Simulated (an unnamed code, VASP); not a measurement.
## SnSe in two plane-wave programs

One calculation is typed for both programs; each brings its own data sets and cutoff. How far apart do they land? The cell comes out of the VASP series on this material, whose earlier steps may have relaxed, scaled or displaced it; both programs get it as it stands.

Main program and level: unnamed code; plane waves, with VASP 6.6.1 beside it; relaxation of cell and atoms at LDA and band structure at PBE0.

### 1. Set-up

It takes space group Fm-3m (No. 225, cubic). Conventional cell: a = 5.885 Å, b = 5.885 Å, c = 5.885 Å, α = 90.00°, β = 90.00°, γ = 90.00°. Nearest to Sn lie 6 Se at 2.94 Å. Nearest to Se lie 6 Sn at 2.94 Å. Farther neighbours and most contacts between anions are not listed.

### 2. The unnamed code: relaxation of cell and atoms, LDA

The unnamed code runs on its default PAW (the set named soft_2) files.

The relaxed volume is the usual yardstick between codes: its relative difference is about their pressure difference at one cell divided by the bulk modulus.

input.yaml reads:

```yaml
crystal:
  lattice:
    - [0.0, 2.9423260055, 2.9423260055]
    - [2.9423260055, 0.0, 2.9423260055]
    - [2.9423260055, 2.9423260055, 0.0]
  atoms:
    - { symbol: Sn, position: [0.0, 0.0, 0.0] }
    - { symbol: Se, position: [0.5, 0.5, 0.5] }
hamiltonian:
  xc: lda
  pseudopotentials: { kind: paw }
kpoints:
  mp_grid: { grid: [6, 6, 6] }
scf:
  occupations: { method: gaussian, width: 0.03 }
relax:
  f_tol: 0.01
  max_steps: 60
  cell: { stress_tol: 0.05 }
output:
  forces: true
  stress: true
```

The run is started by

```sh
$ dft run input.yaml --threads 4 --pin off --max-ram 9216MiB --backend cpu --events-out ev --progress --plain --runs-dir out
```

Numbers of over 12 decimals in the logs are rounded to 6 here.

The log of the run:

```text
Engine: dft, aarch64-unknown-linux-gnu
Pseudopotentials: kind: paw
Pseudopotential: Sn, paw, valence charge 14, recommended cutoff 420 eV (normal), Sn.paw
Pseudopotential: Se, paw, valence charge 16, recommended cutoff 420 eV (normal), Se.paw
Functional definition: SPW92
  exchange = slater_x
  correlation = pw_c
Crystal: 2 atoms, lattice volume = 50.945 Å³
Basis set: ecut = 420 eV, 965 PW (Γ)
Bands: 19, of which v1, the nominal top of the filled ones, is band 15 counted from 1 (14 counted from 0)
Symmetry: 48 space group operations
Space group: Fm-3m (ITA 225), of the structure as read, at distance tolerance 3.7e-5 Å
k-points: 16 of 216
Non-local potential: Sn, projectors of the file, l = 0: 2, l = 1: 2, l = 2: 2, l = 3: 2
Non-local potential: Se, projectors of the file, l = 0: 2, l = 1: 2, l = 2: 3, l = 3: 1
PAW form: soft (Blöchl's): semilocal exchange-correlation on the pseudo side does not see the compensation charge
PAW frozen core: Sn, regenerated for the run's functional, and the local potential with it (the file was generated under x = pbe(κ = 0.804, μ = 0.219515), c = pbe(β = 0.066725))
PAW frozen core: Se, regenerated for the run's functional, and the local potential with it (the file was generated under x = pbe(κ = 0.804, μ = 0.219515), c = pbe(β = 0.066725))
PAW one-centre angular grid: Sn, 590 points (default); XC on 64 Gauss nodes
PAW one-centre angular grid: Se, 590 points (default); XC on 64 Gauss nodes
Initial density: superposition of atomic densities (neutral atoms: chi_scale 0, normalization atom), corrected by the library's trained network
Initial wavefunctions: pseudopotential atomic-orbital guess
Functional: x = slater, c = lda
SCF iter   1: F=—  HF=-11263.690376 eV  |F-HF|=—  |Δ(HF+E_count)|=         —  Δρ=5.34e-3  dr2=9.00e-3  ethr=1.77e-3  ⟨swp⟩=5.9  Hψ=1468  notcnv=0
preconditioner: auto → none  [insulator: Δε(μ)=0.927 eV  Ē_g=17.500 eV  σ=0.030 eV  W_gap=1.00  n_scr=14 (ndim 8)  ℏωp=23.3 eV  f_vac=0.008  D(μ)=0.00/eV (n_scr^D=0)  ε∞_Penn≈2.8]
SCF iter   2: F=—  HF=-11263.685404 eV  |F-HF|=—  |Δ(HF+E_count)|=   4.97e-3  Δρ=2.10e-3  dr2=1.85e-3  ethr=3.00e-5  ⟨swp⟩=2.0  Hψ=656  notcnv=0
SCF iter   3: F=—  HF=-11263.684805 eV  |F-HF|=—  |Δ(HF+E_count)|=   6.00e-4  Δρ=4.08e-4  dr2=9.75e-5  ethr=6.18e-6  ⟨swp⟩=1.9  Hψ=418  notcnv=0
SCF iter   4: F=—  HF=-11263.684779 eV  |F-HF|=—  |Δ(HF+E_count)|=   2.56e-5  Δρ=4.83e-5  dr2=1.28e-6  ethr=3.25e-7  ⟨swp⟩=2.0  Hψ=537  notcnv=0
iter 5 did not close the SCF: its close was put off for the readings that it lacked (scf_convergence_deferred on its scf_iter line)
SCF iter   5: F=-11263.684777 eV  HF=-11263.684777 eV  |F-HF|=5.62e-8  |Δ(HF+E_count)|=   2.14e-6  Δρ=2.14e-5  dr2=6.52e-8  ethr=4.26e-9  ⟨swp⟩=2.0  Hψ=544  notcnv=0
SCF iter   6: F=-11263.684777 eV  HF=-11263.684777 eV  |F-HF|=3.72e-9  |Δ(HF+E_count)|=   7.36e-8  Δρ=4.18e-6  dr2=4.19e-9  ethr=2.17e-10  ⟨swp⟩=2.6  Hψ=1162  notcnv=0
SCF 1 converged in 6 iterations: F = -11263.684777 eV  dr2 = 4.19e-9
  greatest PAW one-centre occupation: 1.000 electrons in one spin orbital (limit 2), on the Se atom at site 1 (counted from 0), in its partial waves of l = 2
relax step   1: F+E_penalty+E_count = -11263.68477722 eV  Δ(F+E_penalty+E_count) = +0.000e0 eV  max|allowed force component| = 1.210e-29 eV/Å  Δτ_max = 0.0000 Å  P = -0.120 GPa  Ω = 50.945 Å³  (6 SCF iters, dr2 threshold 1.00e-7 eV, accepted)
[...]
relax step   2: F+E_penalty+E_count = -11263.68483075 eV  Δ(F+E_penalty+E_count) = -5.352e-5 eV  max|allowed force component| = 6.837e-30 eV/Å  Δτ_max = 0.0000 Å  P = +0.080 GPa  Ω = 50.778 Å³  energy of the carried Pulay correction = +3.211e-5 eV  (6 SCF iters, dr2 threshold 3.62e-8 eV, accepted)
[...]
relax step   3: F+E_penalty+E_count = -11263.68483439 eV  Δ(F+E_penalty+E_count) = -3.643e-6 eV  max|allowed force component| = 4.076e-30 eV/Å  Δτ_max = 0.0000 Å  P = -0.000 GPa  Ω = 50.845 Å³  energy of the carried Pulay correction = +1.932e-5 eV  (6 SCF iters, dr2 threshold 1.59e-8 eV, accepted)
[...]
relax step   4: F+E_penalty+E_count = -11263.68482641 eV  Δ(F+E_penalty+E_count) = +7.977e-6 eV  max|allowed force component| = 4.339e-30 eV/Å  Δτ_max = 0.0000 Å  P = -0.000 GPa  Ω = 50.845 Å³  stress off target by 3.58e-4 GPa  SCF on the basis re-selected at this cell (its energy is not comparable with the rows above)  (7 SCF iters)
basis re-selected at this cell: Δ(F+E_penalty+E_count) = +7.977e-6 eV, ΔP = -0.000 GPa vs the last step (what re-selecting the basis moved, of the pressure what is left beyond the Pulay correction that the steps carried, after the strain that the cell walked since its last selection, with what the two solves' SCF thresholds leave and, on support functions, any second-order correction that the steps lacked; it is no m [...]
SCF converged after 7 iterations
Free energy (F): -11263.684826 eV
Harris-Foulkes:  -11263.684826 eV  (|F-HF|=5.46e-12)
Internal energy: -11263.684826 eV  (E = F + TS)
E sigma→0 (E₀):  -11263.684826 eV
Fermi energy:    10.102612 eV
--- Per-component energies (eV) ---
  E_band       = -460.097461
  E_kinetic    = 306.409807
  E_local      = -3221.484291  (includes V_loc(G=0)·N_el)
  E_nonlocal   = -617.424782
  E_hartree    = 1703.710204
  E_xc         = -484.108967
  E_vxc        = -198.689275  (∫ρ·V_xc dr)
  E_paw        = -5818.546150  (= ΣΔE_a)
  E_vpaw       = -136.328732  (= ΣTr[D̂ρ^β])
  E_aug_tail   = -0.000593  (compensation charges beyond the density's cutoff)
  E_ewald      = -3134.882314
  E_core_change = 2.642261  (= ΣΔE_core)
  E_smearing   = -0.000000  (= −TS)
  E_closure    = -0.000000  (closes the sum)
  Σ components = -11263.684826   (vs F -11263.684826, Δ=0.00e0)
--- Forces (eV/Å), atoms counted from 1 ---
  atom   1  Sn    -0.00000000     0.00000000     0.00000000
  atom   2  Se     0.00000000    -0.00000000     0.00000000
  max |Σ_I F_I| component: 6.05e-30 eV/Å
--- Stress (GPa, compression-positive) ---
       -0.000358      -0.000000      -0.000000
       -0.000000      -0.000358      -0.000000
       -0.000000      -0.000000      -0.000358
  P = ⅓ Tr σ = -0.0004 GPa (-0.004 kbar)
--- Relaxed structure (3 steps of the walk, 3 accepted, 1 SCFs on fresh bases) ---
  F+E_penalty+E_count = -11263.68482641 eV   max|allowed force component| = 4.339e-30 eV/Å   (the final SCF, on the basis selected at the relaxed cell)
  cell:  # Å, volume = 50.8447 Å³
    - [0, 2.940392, 2.940392]
    - [2.940392, 0, 2.940392]
    - [2.940392, 2.940392, 0]
  atoms:
    - { symbol: Sn, position: [0, 0, 0] }
    - { symbol: Se, position: [0.5, 0.5, 0.5] }
```

The job ended after 1.1 s (4 threads of Arm Neoverse V2, shared host; peak memory 0.4 GiB; 3.2 s of CPU time).

### 3. VASP: relaxation of cell and atoms, LDA

The same cell, functional (in two slightly different forms), mesh and smearing now go to VASP, with its own data sets and cutoff.

Lines of VASP's logs that name or quote its potential files are left out.

INCAR reads:

```
SYSTEM = SnSe
PREC = Accurate
ENCUT = 450
EDIFF = 1E-06
NELM = 100
ISMEAR = 0
SIGMA = 0.03
LREAL = .FALSE.
ALGO = Normal
GGA = CA
NBANDS = 16
LORBIT = 11
LWAVE = .FALSE.
LCHARG = .FALSE.
KPAR = 4
IBRION = 2
NSW = 50
ISIF = 3
EDIFFG = -0.006
```

POSCAR reads:

```
SnSe
1.0
    0.0000000000      2.9423260055      2.9423260055
    2.9423260055      0.0000000000      2.9423260055
    2.9423260055      2.9423260055      0.0000000000
Sn Se
1 1
Direct
    0.0000000000      0.0000000000      0.0000000000
    0.5000000000      0.5000000000      0.5000000000
```

KPOINTS reads:

```
Automatic mesh
0
Gamma
6 6 6
0 0 0
```

Potentials, in the order of the species: Sn_d and Se (LDA family, release 64).

The run is started by

```sh
$ mpirun -np 4 vasp_std
```

The log of the run:

```text
[banner, memory and clock lines left out]
running    4 mpi-ranks, on    1 nodes
 distrk:  each k-point on    1 cores,    4 groups
 distr:  one band on    1 cores,    1 groups

 POSCAR found type information on POSCAR SnSe
 POSCAR found :  2 types and       2 ions
 LDA part: xc-table for (Slater(with rela. corr.)+CA(PZ))
 , standard interpolation
 POSCAR, INCAR and KPOINTS ok, starting setup
 FFT: planning ... GRIDC
 FFT: planning ... GRID_SOFT
 FFT: planning ... GRID
 WAVECAR not read
 entering main loop
       N       E                     dE             d eps       ncg     rms          rms(c)
DAV:   1     0.120296592618E+03    0.12030E+03   -0.91583E+03   520   0.142E+03
DAV:   2     0.263740693690E+00   -0.12003E+03   -0.11656E+03   600   0.339E+02
DAV:   3    -0.945019186970E+01   -0.97139E+01   -0.96934E+01   616   0.869E+01
DAV:   4    -0.968146772908E+01   -0.23128E+00   -0.23125E+00   664   0.153E+01
DAV:   5    -0.968957188166E+01   -0.81042E-02   -0.81040E-02   680   0.255E+00    0.362E+00
DAV:   6    -0.954395057614E+01    0.14562E+00   -0.34990E-01   760   0.388E+00    0.225E+00
DAV:   7    -0.953695571514E+01    0.69949E-02   -0.57456E-02   640   0.119E+00    0.963E-01
DAV:   8    -0.953565616310E+01    0.12996E-02   -0.54159E-03   664   0.665E-01    0.670E-02
DAV:   9    -0.953555472421E+01    0.10144E-03   -0.77325E-04   768   0.233E-01    0.411E-02
DAV:  10    -0.953555478077E+01   -0.56552E-07   -0.63339E-05   664   0.500E-02    0.803E-03
DAV:  11    -0.953555533759E+01   -0.55683E-06   -0.43380E-06   608   0.168E-02
   1 F= -.95355553E+01 E0= -.95355553E+01  d E =-.953556E+01
 curvature:   0.00 expect dE= 0.000E+00 dE for cont linesearch  0.000E+00
 trial: gam= 0.00000 g(F)=  0.235E-63 g(S)=  0.857E-05 ort = 0.000E+00 (trialstep = 0.100E+01)
 search vector abs. value=  0.857E-05
 reached required accuracy - stopping structural energy minimisation
```

Parts of OUTCAR (step 3):

```text
ion  position               nearest neighbor table
   1  0.000  0.000  0.000-   2 2.94   2 2.94   2 2.94   2 2.94   2 2.94   2 2.94
   2  0.500  0.500  0.500-   1 2.94   1 2.94   1 2.94   1 2.94   1 2.94   1 2.94

  LATTYP: Found a face centered cubic cell.
 ALAT       =     5.8846520110

 Subroutine GETGRP returns: Found 48 space group operations
 (whereof 48 operations were pure point group operations)

The static configuration has the point symmetry O_h .

 Found     16 irreducible k-points:

   k-points           NKPTS =     16   k-points in BZ     NKDIM =     16   number of bands    NBANDS=     16

   dimension x,y,z NGX =    30 NGY =   30 NGZ =   30
   dimension x,y,z NGXF=    60 NGYF=   60 NGZF=   60

   ENCUT  =  450.0 eV  33.07 Ry    5.75 a.u.   7.20  7.20  7.20*2*pi/ulx,y,z

   NELECT =      20.0000    total number of electrons

 k-points in reciprocal lattice and weights: Automatic mesh
   0.00000000  0.00000000  0.00000000       0.005
   0.16666667  0.00000000  0.00000000       0.037
   0.33333333  0.00000000  0.00000000       0.037
   0.50000000  0.00000000  0.00000000       0.019
   0.16666667  0.16666667  0.00000000       0.028
   0.33333333  0.16666667  0.00000000       0.111
   0.50000000  0.16666667  0.00000000       0.111
  -0.33333333  0.16666667  0.00000000       0.111
  -0.16666667  0.16666667  0.00000000       0.056
[...]
-0.33333333  0.33333333  0.16666667       0.111
  -0.33333333  0.50000000  0.16666667       0.056

 average (electrostatic) potential at core
       1-100.6574       2 -58.4657

 E-fermi :   6.2607

 k-point     1 :       0.0000    0.0000    0.0000
  band No.  band energies     occupation
    ...
      6      -8.1488      2.00000
      7       1.2546      2.00000
      8       3.8388      2.00000
      9       3.8388      2.00000
     10       3.8388      2.00000
     11      10.6895      0.00000
     12      10.6895      0.00000
     13      10.6895      0.00000
     14      12.0003      0.00000
     15      12.0003      0.00000
    ...

 k-point     2 :       0.1667    0.0000    0.0000
  band No.  band energies     occupation
    ...
      6      -7.9317      2.00000
      7       0.1222      2.00000
      8       3.8784      2.00000
      9       3.8784      2.00000
     10       4.7050      2.00000
     11       9.2779      0.00000
     12       9.4537      0.00000
     13       9.4537      0.00000
     14      12.0154      0.00000
     15      12.6680      0.00000
    ...

 k-point     3 :       0.3333    0.0000    0.0000
  band No.  band energies     occupation
    ...
      6      -7.4016      2.00000
      7      -1.4998      2.00000
      8       4.0099      2.00000
      9       4.0099      2.00000
     10       5.6497      2.00000
     11       7.7133      0.00000
     12       7.9624      0.00000
     13       7.9624      0.00000
     14      12.9562      0.00000
     15      14.3774      0.00000
    ...

  Total        0.0108828      0.0108828      0.0108828     -0.0000000     -0.0000000      0.0000000
  in kB        0.3422551      0.3422551      0.3422551     -0.0000000     -0.0000000      0.0000000
  external PRESSURE =       0.3422551 kB  Pullay stress =       0.0000000 kB

  energy-cutoff  :      450.00
  volume of cell :       50.95
      direct lattice vectors                 reciprocal lattice vectors
     0.000000000  2.942326006  2.942326006    -0.169933583  0.169933583  0.169933583
     2.942326006  0.000000000  2.942326006     0.169933583 -0.169933583  0.169933583
     2.942326006  2.942326006  0.000000000     0.169933583  0.169933583 -0.169933583

 POSITION                                       TOTAL-FORCE (eV/Angst)
 -----------------------------------------------------------------------------------
      0.00000      0.00000      0.00000         0.000000     -0.000000      0.000000
      2.94233      2.94233      2.94233         0.000000      0.000000      0.000000
 -----------------------------------------------------------------------------------
    total drift:                               -0.000000      0.000000      0.000000

  FREE ENERGIE OF THE ION-ELECTRON SYSTEM (eV)
  ---------------------------------------------------
  free  energy   TOTEN  =        -9.5355553376 eV

  energy  without entropy=       -9.5355553376  energy(sigma->0) =       -9.53555534

 reached required accuracy - stopping structural energy minimisation

 total charge
# of ion       s       p       d       tot
------------------------------------------
    1        1.381   0.743   9.998  12.122
    2        1.490   2.292   0.033   3.815
--------------------------------------------------
tot          2.871   3.036  10.031  15.937

[... 3 further parts left out ...]
```

The gap is read on the k-mesh alone, so it is an upper bound where the band edges lie off the mesh. The run keeps the 48 symmetry operations of its start, so it cannot find a distortion of lower symmetry.

### 4. Side by side

Known differences besides the PAW data sets themselves: the two LDA forms differ slightly; both relaxations stop at a tolerance, which leaves soft axes loose, and VASP keeps its plane-wave basis; the data sets hold 30 valence electrons in the unnamed code (default PAW (the set named soft_2) files) and 20 in VASP; the cutoff is 420 eV in the unnamed code and 450 eV in VASP; the unnamed code makes its cores anew for this functional, VASP keeps those of its LDA data sets; the unnamed code adds a Pulay correction to the stress that steers its cell, VASP none. Total energies have different zeros and are not compared.

The two programs side by side:

```csv
quantity,unnamed code,VASP,difference
volume (Å³),50.84,50.95,-0.20 %
"edge a after relaxation, in the typed setting (Å)",4.158,4.161,-0.07 %
```

The walks stopped with 0.00 GPa left in the unnamed code and 0.03 GPa in VASP; each walk ends within a tolerance, so the volume difference is uncertain by about these residues over the bulk modulus, most in soft cells.

[end of part 1 of 2]

[Lines on the potential files, build, host, timing and source positions are cut from VASP's logs without a mark.]

[Logs are printed without paths, hosts, clocks, repeated set-up lines and the standing remarks that a program may print on its own settings, such as how far it seeks lower states.]

[Hosts, paths, dates, database ids (printed as entryN), source tags and the programs' standing remarks are cut or masked in the printed files.]
